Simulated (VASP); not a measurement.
Here is a VASP 6.6.1 calculation.

The input INCAR:

```
ALGO = Normal
EDIFF = 1E-7
EDIFFG = -0.005
ENCUT = 600
GGA = PS
IBRION = 2
ISIF = 3
ISMEAR = 1
KPAR = 4
LASPH = True
LCHARG = False
LREAL = False
LWAVE = False
NELM = 80
NSW = 90
PREC = Accurate
SIGMA = 0.1
```

KPOINTS

```
k-points
0
Gamma
  12 12 6
```

File POSCAR:

```
NbSb2                                   
1.0
    5.1152193402     -1.8077822046      0.0024342444
    5.1152193402      1.8077822046      0.0024342444
   -4.1681156906      0.0000000000      7.1881393585
  Nb              Sb            
     2     4
Direct
     0.8486124273870337    0.8486124273870337    0.3103906143832224
     0.1513875726129664    0.1513875726129664    0.6896093856167778
     0.1486725770170812    0.1486725770170812    0.0356055642954299
     0.8513274229829189    0.8513274229829189    0.9643944357045702
     0.5949173812815003    0.5949173812815003    0.3867062545090573
     0.4050826187184999    0.4050826187184999    0.6132937454909427
```

Potentials or basis: VASP PAW PBE potentials, release 64 (Nb_sv, Sb).

Command:

```bash
$ cat potpaw_PBE.64/Nb_sv/POTCAR potpaw_PBE.64/Sb/POTCAR > POTCAR
$ mpirun -np 4 vasp_std > vasp.out
```

(1) What does it give for the space group after relaxing (to 0.05 Å)?

(2) Predict the band gap on the k mesh.

(3) What does it give for the relaxed cell?

Results:

(1) C2/m (No. 12).

(2) none (metal or under the smearing width).

(3) a = 5.426 Å, b = 5.426 Å, c = 8.308 Å, α = 118.16°, β = 118.16°, γ = 38.91°.

Cost: the PBEsol cell relaxation behind this (6 atoms in its input) took 16 min (wall time) on 4 MPI ranks of Intel Xeon 6975P-C (Granite Rapids). The host was shared, so the time is rough.
